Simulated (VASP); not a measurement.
# Si (I4/mmm) in VASP: notebook

Si is run at these levels: PBE; tasks: single point.

Program: VASP 6.6.1. These are calculated values, not measurements. Logs are shortened: lines on timing, memory, paths and dates and some standing lists are left out, and cuts for length are marked.

## (1) The cell of the first run

Symmetry: I4/mmm, No. 139, tetragonal system. The conventional cell has a = 6.443 Å, b = 6.443 Å, c = 4.097 Å, α = 90.00°, β = 90.00°, γ = 90.00°. Within 3.0 Å of Si (site symmetry m2m) lie 4 Si at 2.30 to 2.42 Å.

## (2) Single point, PBE

Contents of INCAR:

```
  PREC = Accurate
  ENCUT = 520
  EDIFF = 1E-6
  ISMEAR = 0
  SIGMA = 0.03
  LREAL = False
  LASPH = True
  NELM = 80
  ALGO = Normal
  ISIF = 2
  LWAVE = False
  LCHARG = False
  GGA = PE
  NBANDS = 16
```

Contents of KPOINTS:

```
regular mesh
0
Gamma
  12 12 12
```

Contents of POSCAR:

```
Si
1.0
   -3.2214553397      3.2214553397      2.0484984592
    3.2214553397     -3.2214553397      2.0484984592
    3.2214553397      3.2214553397     -2.0484984592
Si
4
Direct
    0.1788010600      0.1788010600      0.3576021200
    0.8211989400      0.8211989400      0.6423978800
    0.1788010600      0.8211989400      0.0000000000
    0.8211989400      0.1788010600      0.0000000000
```

Potentials or basis: VASP PAW PBE potentials, release 64 (Si).

The run is started by

```bash
$ cat potpaw_PBE.64/Si/POTCAR > POTCAR
$ mpirun -np 1 vasp_std > vasp.out
```

OUTCAR:

```text
PREC = Accurate
   ENCUT = 520
   EDIFF = 1E-6
   ISMEAR = 0
   LREAL = False
   LASPH = True
   NELM = 80
   ISIF = 2
   GGA = PE

 ion  position               nearest neighbor table
   1  0.179  0.179  0.358-   3 2.30   4 2.30   2 2.42   2 2.42
   2  0.821  0.821  0.642-   3 2.30   4 2.30   1 2.42   1 2.42
   3  0.179  0.821  0.000-   1 2.30   2 2.30   4 2.42   4 2.42
   4  0.821  0.179  0.000-   1 2.30   2 2.30   3 2.42   3 2.42

  LATTYP: Found a body centered tetragonal cell.
 ALAT       =     6.4429106794
 C/A-ratio  =     0.6358922422

  Lattice vectors:

 A1 = (  -3.2214553397,   3.2214553397,   2.0484984592)
 A2 = (   3.2214553397,  -3.2214553397,   2.0484984592)
 A3 = (   3.2214553397,   3.2214553397,  -2.0484984592)

Analysis of symmetry for initial positions (statically):
=====================================================================
 Subroutine PRICEL returns:
 Original cell was already a primitive cell.

 Routine SETGRP: Setting up the symmetry group for a
 body centered tetragonal supercell.

 Subroutine GETGRP returns: Found 16 space group operations
 (whereof 16 operations were pure point group operations)
 out of a pool of 16 trial point group operations.

The static configuration has the point symmetry D_4h.

Analysis of symmetry for dynamics (positions and initial velocities):
=====================================================================
 Subroutine PRICEL returns:
 Original cell was already a primitive cell.

 Routine SETGRP: Setting up the symmetry group for a
 body centered tetragonal supercell.

 Subroutine GETGRP returns: Found 16 space group operations
 (whereof 16 operations were pure point group operations)
 out of a pool of 16 trial point group operations.

The dynamic configuration has the point symmetry D_4h.

 Subroutine INISYM returns: Found 16 space group operations
 (whereof 16 operations are pure point group operations),
 and found     1 'primitive' translations

----------------------------------------------------------------------------------------

                                     Primitive cell

  volume of cell :      85.0354

  direct lattice vectors                    reciprocal lattice vectors
    -3.221455340  3.221455340  2.048498459     0.000000000  0.155209353  0.244081218
     3.221455340 -3.221455340  2.048498459     0.155209353  0.000000000  0.244081218
     3.221455340  3.221455340 -2.048498459     0.155209353  0.155209353  0.000000000

  length of vectors
     4.995187179  4.995187179  4.995187179     0.289250038  0.289250038  0.219499172

  position of ions in fractional coordinates (direct lattice)
     0.178801060  0.178801060  0.357602120
     0.821198940  0.821198940  0.642397880
     0.178801060  0.821198940  0.000000000
     0.821198940  0.178801060  0.000000000

  ion indices of the primitive-cell ions
   primitive index   ion index
                 1           1
                 2           2
                 3           3
                 4           4

----------------------------------------------------------------------------------------

 KPOINTS: regular mesh

Automatic generation of k-mesh.
 Grid dimensions read from file:
 generate k-points for:   12   12   12

 Generating k-lattice:

  Cartesian coordinates                     Fractional coordinates (reciprocal lattice)
     0.000000000  0.012934113  0.020340102     0.083333333  0.000000000  0.000000000
     0.012934113  0.000000000  0.020340102     0.000000000  0.083333333  0.000000000
     0.012934113  0.012934113  0.000000000     0.000000000  0.000000000  0.083333333

  Length of vectors
     0.024104170  0.024104170  0.018291598

  Shift w.r.t. Gamma in fractional coordinates (k-lattice)
     0.000000000  0.000000000  0.000000000

 Subroutine IBZKPT returns following result:
 ===========================================

 Found    163 irreducible k-points:

 Following reciprocal coordinates:
            Coordinates               Weight
  0.000000  0.000000  0.000000      1.000000
  0.083333 -0.000000  0.000000      8.000000
  0.166667 -0.000000  0.000000      8.000000
  0.250000  0.000000 -0.000000      8.000000
  0.333333 -0.000000  0.000000      8.000000
  0.416667  0.000000  0.000000      8.000000
[... 16 lines left out ...]
  0.500000  0.166667 -0.000000     16.000000
 -0.416667  0.166667  0.000000     16.000000
 [... further k-points ...]
   k-points           NKPTS =    163   k-points in BZ     NKDIM =    163   number of bands    NBANDS=     16
   number of dos      NEDOS =    301   number of ions     NIONS =      4
   total plane-waves  NPLWV =  64000
   dimension x,y,z NGX =    40 NGY =   40 NGZ =   40
   dimension x,y,z NGXF=    80 NGYF=   80 NGZF=   80
   ions per type =               4
   NGX,Y,Z   is equivalent  to a cutoff of  13.31, 13.31, 13.31 a.u.
   NGXF,Y,Z  is equivalent  to a cutoff of  26.62, 26.62, 26.62 a.u.
 SYSTEM =  unknown system
   PREC   = accura    normal or accurate (medium, high low for compatibility)
   ISTART =      0    job   : 0-new  1-cont  2-samecut
   ICHARG =      2    charge: 1-file 2-atom 10-const
   ISPIN  =      1    spin polarized calculation?
   LNONCOLLINEAR =      F non collinear calculations
   LSORBIT =      F    spin-orbit coupling
   LASPH  =      T    aspherical Exc in radial PAW
   ENCUT  =  520.0 eV  38.22 Ry    6.18 a.u.   9.29  9.29  9.29*2*pi/ulx,y,z
   NELM   =     80;   NELMIN=  2; NELMDL= -5     # of ELM steps
   EDIFF  = 0.1E-05   stopping-criterion for ELM
   LREAL  =      F    real-space projection
[... 7 lines left out ...]
   TEBEG  =    0.0;   TEEND  =   0.0 temperature during run
   PSTRESS=    0.0 pullay stress
   NELECT =      16.0000    total number of electrons
   NUPDOWN=      -1.0000    fix difference up-down
   EMIN   =  10.00;   EMAX   =-10.00  energy-range for DOS
   EFERMI =   0.00;   METHOD = LEGACY
   ISMEAR =     0;   SIGMA  =   0.03  broadening in eV -4-tet -1-fermi 0-gaus
   EFERMI_NEDOS =   21; number of points for ismear=-14 and -15
   IALGO  =     38    algorithm
   IMIX   =      4    mixing-type and parameters
     AMIX     =   0.40;   BMIX     =  1.00
     AMIX_MAG =   1.60;   BMIX_MAG =  1.00
  volume/ion in A,a.u.               =      21.26       143.46
  Fermi-wavevector in a.u.,A,eV,Ry     =   0.938098  1.772748 11.973506  0.880028
  Thomas-Fermi vector in A             =   2.065276
   LORBIT       =      0    0 simple, 1 ext, 2 COOP (PROOUT), +10 PAW based schemes
   GGA     = PE    functional components
   LHFCALC =     F    Hartree Fock is set to
   AEXX    =    0.0000 exact exchange contribution
   IVDW    =     0    specifies the selected vdW correction
   LEPSILON=     F    determine dielectric tensor
   LRPA    =     F    only Hartree local field effects (RPA)
 non-spin polarized calculation
 Gauss-broadening in eV      SIGMA  =   0.03
  energy-cutoff  :      520.00
  volume of cell :       85.04
 maximum number of plane-waves:      2307
 NGX is ok and might be reduce to    40
   NGX = 19   NGY = 19   NGZ = 19

 number of electron      16.0000000 magnetization

 Free energy of the ion-electron system (eV)
  ---------------------------------------------------
  ext. energy  EPLUGINS =         0.00000000
  ---------------------------------------------------
  free energy    TOTEN  =       -21.00969281 eV

  energy without entropy =      -21.00955242  energy(sigma->0) =      -21.00962262

 E-fermi :   5.3672     XC(G=0):  -9.0957

 val. band max:        5.3459747661   @ k =  -0.4167   0.4167   0.3333
 cond. band min:       5.3796835775   @ k =   0.5000   0.5000   0.2500
 fundamental gap:      0.0337088114
 Fermi energy:         5.3672322352

 k-point     1 :       0.0000    0.0000    0.0000
  band No.  band energies     occupation
      1      -6.6450      2.00000
      2      -1.6590      2.00000
      3      -0.1294      2.00000
      4      -0.1294      2.00000
      5       1.6153      2.00000
      6       3.6209      2.00000
[... 8 lines left out ...]
     15      10.1524      0.00000
     16      12.4505      0.00000

 k-point     2 :       0.0833   -0.0000    0.0000
  band No.  band energies     occupation
      1      -6.5770      2.00000
      2      -1.7350      2.00000
      3      -0.2699      2.00000
      4       0.0038      2.00000
      5       1.6802      2.00000
      6       3.2576      2.00000
[... 8 lines left out ...]
     15      10.0319      0.00000
     16      12.7344      0.00000

 k-point     3 :       0.1667   -0.0000    0.0000
  band No.  band energies     occupation
      1      -6.3759      2.00000
      2      -1.8798      2.00000
      3      -0.6515      2.00000
      4       0.2417      2.00000
      5       1.7917      2.00000
      6       2.5487      2.00000
[... 8 lines left out ...]
     15      10.4709      0.00000
     16      13.2986      0.00000

 k-point     4 :       0.2500    0.0000   -0.0000
  band No.  band energies     occupation
      1      -6.0535      2.00000
      2      -1.9912      2.00000
      3      -1.2203      2.00000
      4       0.2707      2.00000
      5       1.7363      2.00000
      6       2.0438      2.00000
[... 8 lines left out ...]
     15      11.6107      0.00000
     16      11.6403      0.00000
[... 324 lines left out ...]
 k-point    22 :       0.4167    0.1667    0.0000
  band No.  band energies     occupation
      1      -4.9682      2.00000
      2      -2.8685      2.00000
      3      -2.3357      2.00000
      4      -0.1713      2.00000
      5       1.0973      2.00000
      6       2.7283      2.00000
[... 8 lines left out ...]
     15      12.2201      0.00000
     16      12.6651      0.00000

 k-point    23 :       0.5000    0.1667   -0.0000
  band No.  band energies     occupation
      1      -5.2783      2.00000
      2      -2.9683      2.00000
      3      -1.9976      2.00000
      4       0.1979      2.00000
      5       1.2332      2.00000
      6       2.7065      2.00000
[... 8 lines left out ...]
     15      11.6723      0.00000
     16      12.0548      0.00000

 k-point    24 :      -0.4167    0.1667    0.0000
  band No.  band energies     occupation
      1      -5.6968      2.00000
      2      -3.0003      2.00000
      3      -1.4167      2.00000
      4       0.5637      2.00000
      5       1.5763      2.00000
      6       2.7268      2.00000
[... 8 lines left out ...]
     15      11.4107      0.00000
     16      11.5815      0.00000

 [... further k-points ...]

------------------------ aborting loop because EDIFF is reached ----------------------------------------

  FORCE on cell =-STRESS in cart. coord.  units (eV):
  Direction    XX          YY          ZZ          XY          YZ          ZX
  --------------------------------------------------------------------------------------
  -------------------------------------------------------------------------------------
  Total        3.7999605      3.7999605     -4.7561569      0.0000000     -0.0000000     -0.0000000
  in kB       71.5961723     71.5961723    -89.6121486      0.0000000     -0.0000000     -0.0000000
  external PRESSURE =      17.8600653 kB  Pullay stress =       0.0000000 kB

 VOLUME and BASIS-vectors are now :
 -----------------------------------------------------------------------------
  energy-cutoff  :      520.00
  volume of cell :       85.04
      direct lattice vectors                 reciprocal lattice vectors
    -3.221455340  3.221455340  2.048498459     0.000000000  0.155209353  0.244081218
     3.221455340 -3.221455340  2.048498459     0.155209353  0.000000000  0.244081218
     3.221455340  3.221455340 -2.048498459     0.155209353  0.155209353  0.000000000

 POSITION                                       TOTAL-FORCE (eV/Angst)
 -----------------------------------------------------------------------------------
      1.15200      1.15200     -0.00000         0.823807      0.823807     -0.000000
      2.06946      2.06946      2.04850        -0.823807     -0.823807      0.000000
      2.06946     -2.06946      2.04850        -0.823807      0.823807      0.000000
     -2.06946      2.06946      2.04850         0.823807     -0.823807      0.000000
 -----------------------------------------------------------------------------------
    total drift:                               -0.000000     -0.000000      0.000000

  FREE ENERGIE OF THE ION-ELECTRON SYSTEM (eV)
  ---------------------------------------------------
  free  energy   TOTEN  =       -21.0096928112 eV

  energy  without entropy=      -21.0095524215  energy(sigma->0) =      -21.00962262
```

It took 100 s on 1 thread of Intel Xeon 6975P-C (Granite Rapids), shared host; peak memory 0.33 GiB.

Results:

```
Free energy            : -21.0097 eV
Pressure               : 1.8 GPa
Largest force          : 1.165 eV/Å
Band gap on the k mesh : zero (band 8 reaches 5.57 eV, above the bottom of band 9 at 5.35 eV)
```

Forces in eV/Å, atoms in the order of the input:
```
Si   0.824  0.824  0.000
Si  -0.824 -0.824  0.000
Si  -0.824  0.824  0.000
Si   0.824 -0.824  0.000
```

Stress tensor (GPa, compression positive):
```
 7.16  0.00  0.00
 0.00  7.16  0.00
 0.00  0.00 -8.96
```

Caveat: forces of over 1 eV/Å act on the atoms, so gaps and moduli don't describe the material at rest.

## (3) Single point, PBE

Contents of INCAR:

```
SYSTEM = Si
PREC = Accurate
ENCUT = 520
EDIFF = 1E-6
ISMEAR = 0
SIGMA = 0.03
LREAL = .False.
LASPH = .True.
NELM = 100
ALGO = Normal
ISIF = 2
LWAVE = .False.
LCHARG = .False.
GGA = PE
NBANDS = 16
```

Contents of KPOINTS:

```
Automatic mesh
0
Gamma
  12 12 12
  0 0 0
```

Contents of POSCAR:

```
Si
1.0
   -3.3710039828      3.3710039828      1.8707740636
    3.3710039828     -3.3710039828      1.8707740636
    3.3710039828      3.3710039828     -1.8707740636
Si
4
Direct
    0.1788010600      0.1788010600      0.3576021200
    0.8211989400      0.8211989400      0.6423978800
    0.1788010600      0.8211989400      0.0000000000
    0.8211989400      0.1788010600      0.0000000000
```

Potentials or basis: VASP PAW PBE potentials, release 64 (Si).

The run is started by

```bash
$ cat potpaw_PBE.64/Si/POTCAR > POTCAR
$ mpirun -np 1 vasp_std > vasp.out
```

Wall time 93 s (1 thread of Intel Xeon 6975P-C (Granite Rapids), shared host); peak memory 0.33 GiB.

The run converged. Its results:

```
Free energy            : -21.2377 eV
Pressure               : 1.6 GPa
Largest force          : 0.454 eV/Å
Band gap on the k mesh : 0.22 eV, indirect (least direct gap 0.89 eV)
```

Forces in eV/Å, atoms in the order of the input:
```
Si  -0.321 -0.321  0.000
Si   0.321  0.321  0.000
Si   0.321 -0.321  0.000
Si  -0.321  0.321  0.000
```

Stress tensor (GPa, compression positive):
```
-0.89  0.00  0.00
 0.00 -0.89  0.00
 0.00  0.00  6.47
```

Levels at points of the mesh, in eV from the valence-band top:
```tsv
k point	band 5	band 6	band 7	band 8	band 9	band 10	band 11	band 12
(0.00, 0.00, 0.00)	-3.67	-1.21	-1.21	-0.42	1.48	1.48	1.87	2.60
(0.50, 0.00, 0.00)	-4.28	-3.39	-2.23	-1.47	0.88	2.28	3.02	3.51
(0.50, 0.50, 0.00)	-2.82	-1.98	-1.66	-1.32	1.98	2.06	2.30	3.85
(0.50, 0.50, 0.50)	-2.54	-0.06	0.00	0.00	0.89	3.16	3.17	4.05
```

 A k mesh can miss the band edges.
